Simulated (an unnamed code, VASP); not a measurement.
# Cross-check of TiSb2 between VASP and the unnamed code, part 2 of 2

Wanted: the spread between two codes on one cell, functional and k mesh.

VASP 6.6.1 and the unnamed code.

So far: The structure; the unnamed code: zone-centre phonons, PBEsol; VASP: zone-centre phonons, PBEsol.

### 3. VASP: zone-centre phonons, PBEsol (continued)

Level of this step: PBEsol; plane waves and PAW (Sb, Ti_sv) (VASP).

Numbers of over 12 decimals in the logs are rounded to 6 here.

From OUTCAR (step 3):

```text
ion  position               nearest neighbor table
   1  0.847  0.653  0.500-   3 2.87   6 2.89   5 2.89   5 2.89   6 2.89   3 3.39   3 3.39   4 3.51
                             2 3.51   4 3.51   2 3.51   2 3.56   4 3.56   2 3.56   4 3.56
   2  0.347  0.847  0.194-   4 2.87   5 2.89   6 2.89   6 2.89   5 2.89   4 3.39   4 3.39   3 3.51
                             1 3.51   1 3.51   3 3.51   3 3.56   1 3.56   1 3.56   3 3.56
   3  0.153  0.347  0.500-   1 2.87   5 2.89   6 2.89   6 2.89   5 2.89   1 3.39   1 3.39   4 3.51
                             2 3.51   4 3.51   2 3.51   4 3.56   2 3.56   4 3.56   2 3.56
   4  0.653  0.153  0.806-   2 2.87   6 2.89   5 2.89   5 2.89   6 2.89   2 3.39   2 3.39   3 3.51
                             1 3.51   1 3.51   3 3.51   1 3.56   3 3.56   1 3.56   3 3.56
   5  0.750  0.750  0.000-   6 2.86   6 2.86   2 2.89   4 2.89   3 2.89   1 2.89   3 2.89   1 2.89
                             2 2.89   4 2.89
   6  0.250  0.250  0.000-   5 2.86   5 2.86   3 2.89   4 2.89   1 2.89   3 2.89   1 2.89   2 2.89
                             4 2.89   2 2.89

  LATTYP: Found a body centered tetragonal cell.
 ALAT       =     6.6368271356
 C/A-ratio  =     0.8609931265

 Subroutine GETGRP returns: Found 16 space group operations
 (whereof  8 operations were pure point group operations)

The static configuration has the point symmetry C_4h.
 The point group associated with its full space group is D_4h.

 Found     59 irreducible k-points:

   k-points           NKPTS =     59   k-points in BZ     NKDIM =     59   number of bands    NBANDS=     28

   dimension x,y,z NGX =    40 NGY =   40 NGZ =   40
   dimension x,y,z NGXF=    80 NGYF=   80 NGZF=   80

   ENCUT  =  450.0 eV  33.07 Ry    5.75 a.u.   9.50  9.50  9.50*2*pi/ulx,y,z

   NELECT =      44.0000    total number of electrons

 k-points in reciprocal lattice and weights: Automatic mesh
   0.00000000  0.00000000  0.00000000       0.002
   0.12500000  0.00000000  0.00000000       0.016
   0.25000000  0.00000000  0.00000000       0.016
   0.37500000  0.00000000 -0.00000000       0.016
   0.50000000  0.00000000  0.00000000       0.008
   0.12500000  0.12500000  0.00000000       0.016
   0.25000000  0.12500000 -0.00000000       0.031
   0.37500000  0.12500000  0.00000000       0.031
   0.50000000  0.12500000  0.00000000       0.031
[...]
-0.37500000 -0.37500000  0.37500000       0.004
   0.50000000  0.50000000  0.50000000       0.002

 average (electrostatic) potential at core
       1 -82.5726       2 -82.5726       3 -82.5726       4 -82.5726       5 -70.7739
       6 -70.7739

[...]
2.30252     -1.01590      2.85713        -0.000135     -0.000135      0.000000
      2.30252      1.01590      0.00000        -0.000135      0.000135     -0.000000
      1.01590      4.33431      0.00000         0.000135      0.000135     -0.000000
      0.00000      0.00000      4.28570        -0.000000      0.000000     -0.000000
      0.00000      0.00000      1.42857         0.000000      0.000000     -0.000000
 -----------------------------------------------------------------------------------
    total drift:                               -0.000000     -0.000000      0.000000

 Eigenvectors and eigenvalues of the dynamical matrix
 ----------------------------------------------------

   1 f  =    8.657861 THz    54.398942 2PiTHz  288.795144 cm-1    35.806018 meV
             X         Y         Z           dx          dy          dz
      1.015896  2.302518  2.857131    -0.109634   -0.109634    0.000000
      2.302518 -1.015896  2.857131    -0.109634    0.109634   -0.000000
      2.302518  1.015896  0.000000     0.109634    0.109634   -0.000000
      1.015896  4.334309  0.000000     0.109634   -0.109634    0.000000
      0.000000  0.000000  4.285697     0.000000    0.000000   -0.672251
      0.000000  0.000000  1.428566    -0.000000   -0.000000    0.672251

   2 f  =    7.952706 THz    49.968326 2PiTHz  265.273720 cm-1    32.889735 meV
             X         Y         Z           dx          dy          dz
      1.015896  2.302518  2.857131     0.000000   -0.000000    0.115580
      2.302518 -1.015896  2.857131    -0.000000   -0.000000    0.133845
      2.302518  1.015896  0.000000    -0.000000   -0.000000   -0.115580
      1.015896  4.334309  0.000000     0.000000   -0.000000   -0.133845
      0.000000  0.000000  4.285697     0.682808   -0.050001    0.000000
      0.000000  0.000000  1.428566    -0.682808    0.050001    0.000000

   3 f  =    7.952706 THz    49.968326 2PiTHz  265.273720 cm-1    32.889735 meV
             X         Y         Z           dx          dy          dz
      1.015896  2.302518  2.857131    -0.000000   -0.000000   -0.133845
      2.302518 -1.015896  2.857131     0.000000   -0.000000    0.115580
      2.302518  1.015896  0.000000     0.000000   -0.000000    0.133845
      1.015896  4.334309  0.000000     0.000000   -0.000000   -0.115580
      0.000000  0.000000  4.285697    -0.050001   -0.682808   -0.000000
      0.000000  0.000000  1.428566     0.050001    0.682808    0.000000

   4 f  =    7.202292 THz    45.253333 2PiTHz  240.242591 cm-1    29.786272 meV
             X         Y         Z           dx          dy          dz
      1.015896  2.302518  2.857131    -0.201265   -0.095891   -0.000000
      2.302518 -1.015896  2.857131    -0.196906    0.086367    0.000000
      2.302518  1.015896  0.000000    -0.201265   -0.095891   -0.000000
      1.015896  4.334309  0.000000    -0.196906    0.086367    0.000000
      0.000000  0.000000  4.285697     0.635480    0.015201   -0.000000
      0.000000  0.000000  1.428566     0.635480    0.015201    0.000000

   5 f  =    7.202292 THz    45.253333 2PiTHz  240.242591 cm-1    29.786272 meV
             X         Y         Z           dx          dy          dz
      1.015896  2.302518  2.857131    -0.086367   -0.196906    0.000000
      2.302518 -1.015896  2.857131     0.095891   -0.201265   -0.000000
      2.302518  1.015896  0.000000    -0.086367   -0.196906   -0.000000
      1.015896  4.334309  0.000000     0.095891   -0.201265    0.000000
      0.000000  0.000000  4.285697    -0.015201    0.635480    0.000000
      0.000000  0.000000  1.428566    -0.015201    0.635480    0.000000

   6 f  =    5.441518 THz    34.190064 2PiTHz  181.509491 cm-1    22.504299 meV
             X         Y         Z           dx          dy          dz
      1.015896  2.302518  2.857131     0.000000   -0.000000    0.201864
      2.302518 -1.015896  2.857131     0.000000    0.000000    0.201864
      2.302518  1.015896  0.000000    -0.000000    0.000000    0.201864
      1.015896  4.334309  0.000000    -0.000000   -0.000000    0.201864
      0.000000  0.000000  4.285697    -0.000000    0.000000   -0.646917
      0.000000  0.000000  1.428566     0.000000    0.000000   -0.646917

   7 f  =    5.356447 THz    33.655551 2PiTHz  178.671851 cm-1    22.152476 meV
             X         Y         Z           dx          dy          dz
      1.015896  2.302518  2.857131     0.353553   -0.353553   -0.000000
      2.302518 -1.015896  2.857131     0.353553    0.353553   -0.000000
      2.302518  1.015896  0.000000    -0.353553    0.353553   -0.000000
      1.015896  4.334309  0.000000    -0.353553   -0.353553   -0.000000
      0.000000  0.000000  4.285697    -0.000000    0.000000    0.000000
      0.000000  0.000000  1.428566    -0.000000    0.000000    0.000000

   8 f  =    5.222730 THz    32.815378 2PiTHz  174.211505 cm-1    21.599464 meV
             X         Y         Z           dx          dy          dz
      1.015896  2.302518  2.857131     0.353553   -0.353553    0.000000
      2.302518 -1.015896  2.857131    -0.353553   -0.353553   -0.000000
      2.302518  1.015896  0.000000    -0.353553    0.353553   -0.000000
      1.015896  4.334309  0.000000     0.353553    0.353553    0.000000
      0.000000  0.000000  4.285697    -0.000000    0.000000   -0.000000
      0.000000  0.000000  1.428566     0.000000   -0.000000    0.000000

   9 f  =    4.215804 THz    26.488677 2PiTHz  140.624081 cm-1    17.435156 meV
             X         Y         Z           dx          dy          dz
      1.015896  2.302518  2.857131     0.336125    0.336125    0.000000
      2.302518 -1.015896  2.857131     0.336125   -0.336125    0.000000
      2.302518  1.015896  0.000000    -0.336125   -0.336125    0.000000
      1.015896  4.334309  0.000000    -0.336125    0.336125    0.000000
      0.000000  0.000000  4.285697    -0.000000   -0.000000   -0.219269
      0.000000  0.000000  1.428566    -0.000000   -0.000000    0.219269

  10 f  =    3.931251 THz    24.700780 2PiTHz  131.132426 cm-1    16.258341 meV
             X         Y         Z           dx          dy          dz
      1.015896  2.302518  2.857131     0.353553    0.353553   -0.000000
      2.302518 -1.015896  2.857131    -0.353553    0.353553    0.000000
      2.302518  1.015896  0.000000    -0.353553   -0.353553   -0.000000
      1.015896  4.334309  0.000000     0.353553   -0.353553    0.000000
      0.000000  0.000000  4.285697    -0.000000    0.000000    0.000000
      0.000000  0.000000  1.428566    -0.000000    0.000000   -0.000000

  11 f  =    3.315057 THz    20.829119 2PiTHz  110.578405 cm-1    13.709969 meV
             X         Y         Z           dx          dy          dz
      1.015896  2.302518  2.857131     0.341831    0.300435   -0.000000
      2.302518 -1.015896  2.857131    -0.390872   -0.355238    0.000000
      2.302518  1.015896  0.000000     0.341831    0.300435   -0.000000
      1.015896  4.334309  0.000000    -0.390872   -0.355238    0.000000
      0.000000  0.000000  4.285697     0.078661    0.087903   -0.000000
      0.000000  0.000000  1.428566     0.078661    0.087903    0.000000

  12 f  =    3.315057 THz    20.829119 2PiTHz  110.578405 cm-1    13.709969 meV
             X         Y         Z           dx          dy          dz
      1.015896  2.302518  2.857131     0.355238   -0.390872   -0.000000
      2.302518 -1.015896  2.857131    -0.300435    0.341831    0.000000
      2.302518  1.015896  0.000000     0.355238   -0.390872   -0.000000
      1.015896  4.334309  0.000000    -0.300435    0.341831    0.000000
      0.000000  0.000000  4.285697    -0.087903    0.078661    0.000000
      0.000000  0.000000  1.428566    -0.087903    0.078661   -0.000000

  13 f  =    3.133016 THz    19.685318 2PiTHz  104.506155 cm-1    12.957106 meV
             X         Y         Z           dx          dy          dz
      1.015896  2.302518  2.857131    -0.000000    0.000000   -0.500000
      2.302518 -1.015896  2.857131     0.000000   -0.000000    0.500000
      2.302518  1.015896  0.000000    -0.000000    0.000000   -0.500000
      1.015896  4.334309  0.000000     0.000000   -0.000000    0.500000
      0.000000  0.000000  4.285697    -0.000000   -0.000000    0.000000
      0.000000  0.000000  1.428566     0.000000   -0.000000    0.000000
    [... 43 further lines ...]
      0.000000  0.000000  4.285697     0.000000   -0.000000    0.285478
      0.000000  0.000000  1.428566     0.000000   -0.000000    0.285478

 ELASTIC MODULI CONTR FROM IONIC RELAXATION (kBar)
 Direction    XX          YY          ZZ          XY          YZ          ZX
 --------------------------------------------------------------------------------
 XX         -45.1778     31.4480      0.4986     -0.0000     -0.0000      0.0000
 YY          31.4480    -45.1778      0.4986      0.0000     -0.0000     -0.0000
 ZZ           0.4986      0.4986     -0.0362      0.0000      0.0000     -0.0000
 XY          -0.0000      0.0000      0.0000    -87.8847      0.0000     -0.0000
 YZ          -0.0000     -0.0000      0.0000      0.0000    -32.1007     -0.0000
 ZX           0.0000     -0.0000     -0.0000     -0.0000     -0.0000    -34.5119
 --------------------------------------------------------------------------------
```

Energies printed during the response cycles are not total energies of the cell.

### 4. Comparison

Known differences besides the PAW data sets themselves: the data sets hold 84 valence electrons in the unnamed code (default PAW (the set named soft_2) files) and 44 in VASP; the cutoff is 420 eV in the unnamed code and 450 eV in VASP; the unnamed code makes its cores anew for this functional, VASP keeps those of its PBE data sets; VASP leaves aspherical gradient terms in its spheres out (LASPH is not set), the unnamed code keeps them. Total energies have different zeros and are not compared.

Both answers:

| quantity | unnamed code | VASP | difference |
| --- | --- | --- | --- |
| mode 4 to 5 (cm⁻¹) | 88.3 | 88.7 | -0.54 % |
| mode 6 (cm⁻¹) | 104.2 | 104.5 | -0.30 % |
| mode 7 to 8 (cm⁻¹) | 110.2 | 110.6 | -0.31 % |
| mode 9 (cm⁻¹) | 131.1 | 131.1 | -0.06 % |
| mode 10 (cm⁻¹) | 140.5 | 140.6 | -0.07 % |
| mode 11 (cm⁻¹) | 171.9 | 174.2 | -1.35 % |
| mode 12 (cm⁻¹) | 176.1 | 178.7 | -1.42 % |
| mode 13 (cm⁻¹) | 180.7 | 181.5 | -0.42 % |
| mode 14 to 15 (cm⁻¹) | 239.8 | 240.2 | -0.20 % |
| mode 16 to 17 (cm⁻¹) | 264.7 | 265.3 | -0.22 % |
| mode 18 (cm⁻¹) | 287.8 | 288.8 | -0.34 % |

### 5. VASP: zone-centre phonons, PBE

Second derivatives magnify differences that forces hide, and they need a tight electronic threshold. The cell compared in this pair holds 131.18 Å³, against 125.85 Å³ for the pair before.

The input, INCAR:

```
SYSTEM = TiSb2
PREC = Accurate
ENCUT = 450
EDIFF = 1E-08
NELM = 100
ISMEAR = 1
SIGMA = 0.15
LREAL = .FALSE.
ALGO = Normal
GGA = PE
NBANDS = 28
LORBIT = 11
LWAVE = .FALSE.
LCHARG = .FALSE.
KPAR = 4
IBRION = 8
ISIF = 2
```

The input, POSCAR:

```
TiSb2
1.0
   -3.3609767345      3.3609767345      2.9032242395
    3.3609767345     -3.3609767345      2.9032242395
    3.3609767345      3.3609767345     -2.9032242395
Sb Ti
4 2
Direct
    0.8472792427      0.6527207573      0.5000000000
    0.3472792427      0.8472792427      0.1945584854
    0.1527207573      0.3472792427      0.5000000000
    0.6527207573      0.1527207573      0.8054415146
    0.7500000000      0.7500000000      0.0000000000
    0.2500000000      0.2500000000      0.0000000000
```

The input, KPOINTS:

```
Automatic mesh
0
Gamma
8 8 8
0 0 0
```

PAW data sets: Sb and Ti_sv (PBE family, release 64).

Launch:

```console
> mpirun -np 4 vasp_std
```

The program printed:

```text
[banner, memory and clock lines left out]
running    4 mpi-ranks, on    1 nodes
[...]
LDA part: xc-table for (Slater+PW92), standard interpolation
 POSCAR, INCAR and KPOINTS ok, starting setup
[...]
entering main loop
       N       E                     dE             d eps       ncg     rms          rms(c)
DAV:   1     0.410957938556E+03    0.41096E+03   -0.18049E+04  3328   0.137E+03
DAV:   2     0.153015568608E+02   -0.39566E+03   -0.38658E+03  3492   0.401E+02
DAV:   3    -0.323262624988E+02   -0.47628E+02   -0.46771E+02  5448   0.123E+02
DAV:   4    -0.367928529236E+02   -0.44666E+01   -0.44419E+01  5208   0.323E+01
[...]
DAV:  16    -0.345759505324E+02    0.11575E-07   -0.24303E-08  3200   0.107E-03    0.110E-04
DAV:  17    -0.345759505547E+02   -0.22288E-07   -0.37033E-09  2304   0.449E-04    0.584E-05
DAV:  18    -0.345759505617E+02   -0.70163E-08   -0.18214E-09  2300   0.347E-04
   1 F= -.34575951E+02 E0= -.34576973E+02  d E =0.306633E-02
 Linear response reoptimize wavefunctions to high precision
[...]
RMM:  12    -0.751136695738E+00   -0.24074E-05   -0.82579E-06 22353   0.716E-03    0.240E-04
RMM:  13    -0.751138294442E+00   -0.15987E-05   -0.60884E-06 22194   0.518E-03    0.236E-04
RMM:  14    -0.751139700545E+00   -0.14061E-05   -0.42028E-06 22025   0.402E-03    0.214E-04
 first order change of Fermi-energy  -0.47026E-03
 force on displaced ion       5 direction 1 :  -8.911  -0.000   0.000
 Linear response progress:
  Degree of freedom:   4/  4
       N       E                     dE             d eps       ncg     rms          rms(c)
RMM:   1    -0.681935099675E+00   -0.68194E+00    0.19963E+01  4431   0.120E+02
RMM:   2    -0.623346962277E+00    0.58588E-01   -0.52006E-01  7734   0.467E+00    0.193E-01
RMM:   3    -0.622648260583E+00    0.69870E-03   -0.30576E-02  8595   0.114E+00    0.891E-02
RMM:   4    -0.624158503136E+00   -0.15102E-02   -0.15932E-02 10939   0.501E-01    0.371E-02
[...]
RMM:  21    -0.625744530862E+00   -0.12914E-06   -0.21224E-06 11059   0.136E-03    0.702E-05
RMM:  22    -0.625744657797E+00   -0.12693E-06   -0.16252E-06 10888   0.128E-03    0.697E-05
RMM:  23    -0.625744700973E+00   -0.43176E-07   -0.16847E-06 11357   0.120E-03    0.735E-05
 first order change of Fermi-energy   0.23112E-03
 force on displaced ion       5 direction 3 :   0.000   0.000  -8.086
 Linear response finished
```

OUTCAR, selected parts (step 5):

```text
[... 1 part as in an earlier step ...]
```

### 6. The unnamed code: zone-centre phonons, PBE

The same cell, functional, mesh and smearing now go to the unnamed code, which takes its cutoff from its data sets.

The input, input.yaml:

```yaml
crystal:
  lattice:
    - [-3.3609767345, 3.3609767345, 2.9032242395]
    - [3.3609767345, -3.3609767345, 2.9032242395]
    - [3.3609767345, 3.3609767345, -2.9032242395]
  atoms:
    - { symbol: Sb, position: [0.8472792427, 0.6527207573, 0.5] }
    - { symbol: Sb, position: [0.3472792427, 0.8472792427, 0.1945584854] }
    - { symbol: Sb, position: [0.1527207573, 0.3472792427, 0.5] }
    - { symbol: Sb, position: [0.6527207573, 0.1527207573, 0.8054415146] }
    - { symbol: Ti, position: [0.75, 0.75, 0.0] }
    - { symbol: Ti, position: [0.25, 0.25, 0.0] }
hamiltonian:
  xc: pbe
  pseudopotentials: { kind: paw }
kpoints:
  mp_grid: { grid: [8, 8, 8] }
scf:
  occupations: { method: methfessel_paxton, width: 0.15 }
phonons:
  method: dfpt
  qpoints: [[0, 0, 0]]
```

Launch:

```console
> dft run input.yaml --threads 4 --pin off --max-ram 9216MiB --backend cpu --events-out ev --progress --plain --runs-dir out
```

The program printed:

```text
[...]
Crystal: 6 atoms, lattice volume = 131.181 Å³
Basis set: ecut = 420 eV, 2561 PW (Γ), exchange–correlation on 80×80×80 points (8 copies of the dense FFT grid, shifted against one another)
Bands: 51, of which v1, the nominal top of the filled ones, is band 42 counted from 1 (41 counted from 0)
Symmetry: 16 space group operations
k-points: 260 of 512 (irreducible under 1 space group operation, time reversal used)
[...]
k-point 2: bands = [... 38 lower, 11.4017, 11.5963, 11.7441, 12.2260, 14.0761, 14.3498, 14.8552, 15.0969, ... 5 higher]
  k-point 259: bands = [... 38 lower, 12.6944, 12.8666, 12.9157, 13.9715, 13.9715, 14.0301, 14.1452, 15.3233, ... 5 higher]
[...]
ASR residual: 7.031e-5 → 0.000e0 eV/Å²; symmetrization residual: 2.739e-5 eV/Å²
  ASR residual per site (eV/Å²): 5.88e-5 5.88e-5 5.88e-5 5.88e-5 7.03e-5 7.03e-5
[...]
--- Phonons (arbitrary-q DFPT): 1 explicit q-point ---
[...]
[key lines of the parts left out:]
SCF converged after 10 iterations
Free energy (F): -30939.638986 eV
Fermi energy:    13.422865 eV
```

It took 4.6 min on 4 threads of Arm Neoverse V1, shared host; peak memory 5.5 GiB; 18 min of CPU time.

### 7. Side by side

The two programs side by side:

| quantity | unnamed code | VASP | difference |
| --- | --- | --- | --- |
| mode 4 to 5 (cm⁻¹) | 83.7 | 83.8 | -0.11 % |
| mode 6 (cm⁻¹) | 98.1 | 98.1 | +0.02 % |
| mode 7 to 8 (cm⁻¹) | 105.3 | 105.5 | -0.12 % |
| mode 9 (cm⁻¹) | 124.8 | 124.8 | +0.06 % |
| mode 10 (cm⁻¹) | 134.8 | 134.8 | +0.00 % |
| mode 11 (cm⁻¹) | 165.7 | 167.3 | -0.95 % |
| mode 12 (cm⁻¹) | 169.2 | 169.2 | +0.01 % |
| mode 13 (cm⁻¹) | 170.3 | 172.0 | -1.02 % |
| mode 14 to 15 (cm⁻¹) | 226.2 | 226.4 | -0.09 % |
| mode 16 to 17 (cm⁻¹) | 250.2 | 250.4 | -0.07 % |
| mode 18 (cm⁻¹) | 270.7 | 271.2 | -0.16 % |

### 8. Outcome

```yaml
difference_in_mode_12_zone_centre_phonons_pbesol: -1.4 %
difference_in_mode_13_zone_centre_phonons_pbe: -1.0 %
```

The difference in mode 12 is -1.4 % (zone-centre phonons, PBEsol), within the 3 % picked in this series as the mark of a large difference. How closely two codes agree says nothing of how well the functional describes the real material.

[Lines on the potential files, build, host, timing and source positions are cut from VASP's logs without a mark.]

[Logs are printed without paths, hosts, clocks, repeated set-up lines and the standing remarks that a program may print on its own settings, such as how far it seeks lower states.]

[Hosts, paths, dates, database ids (printed as entryN), source tags and the programs' standing remarks are cut or masked in the printed files.]
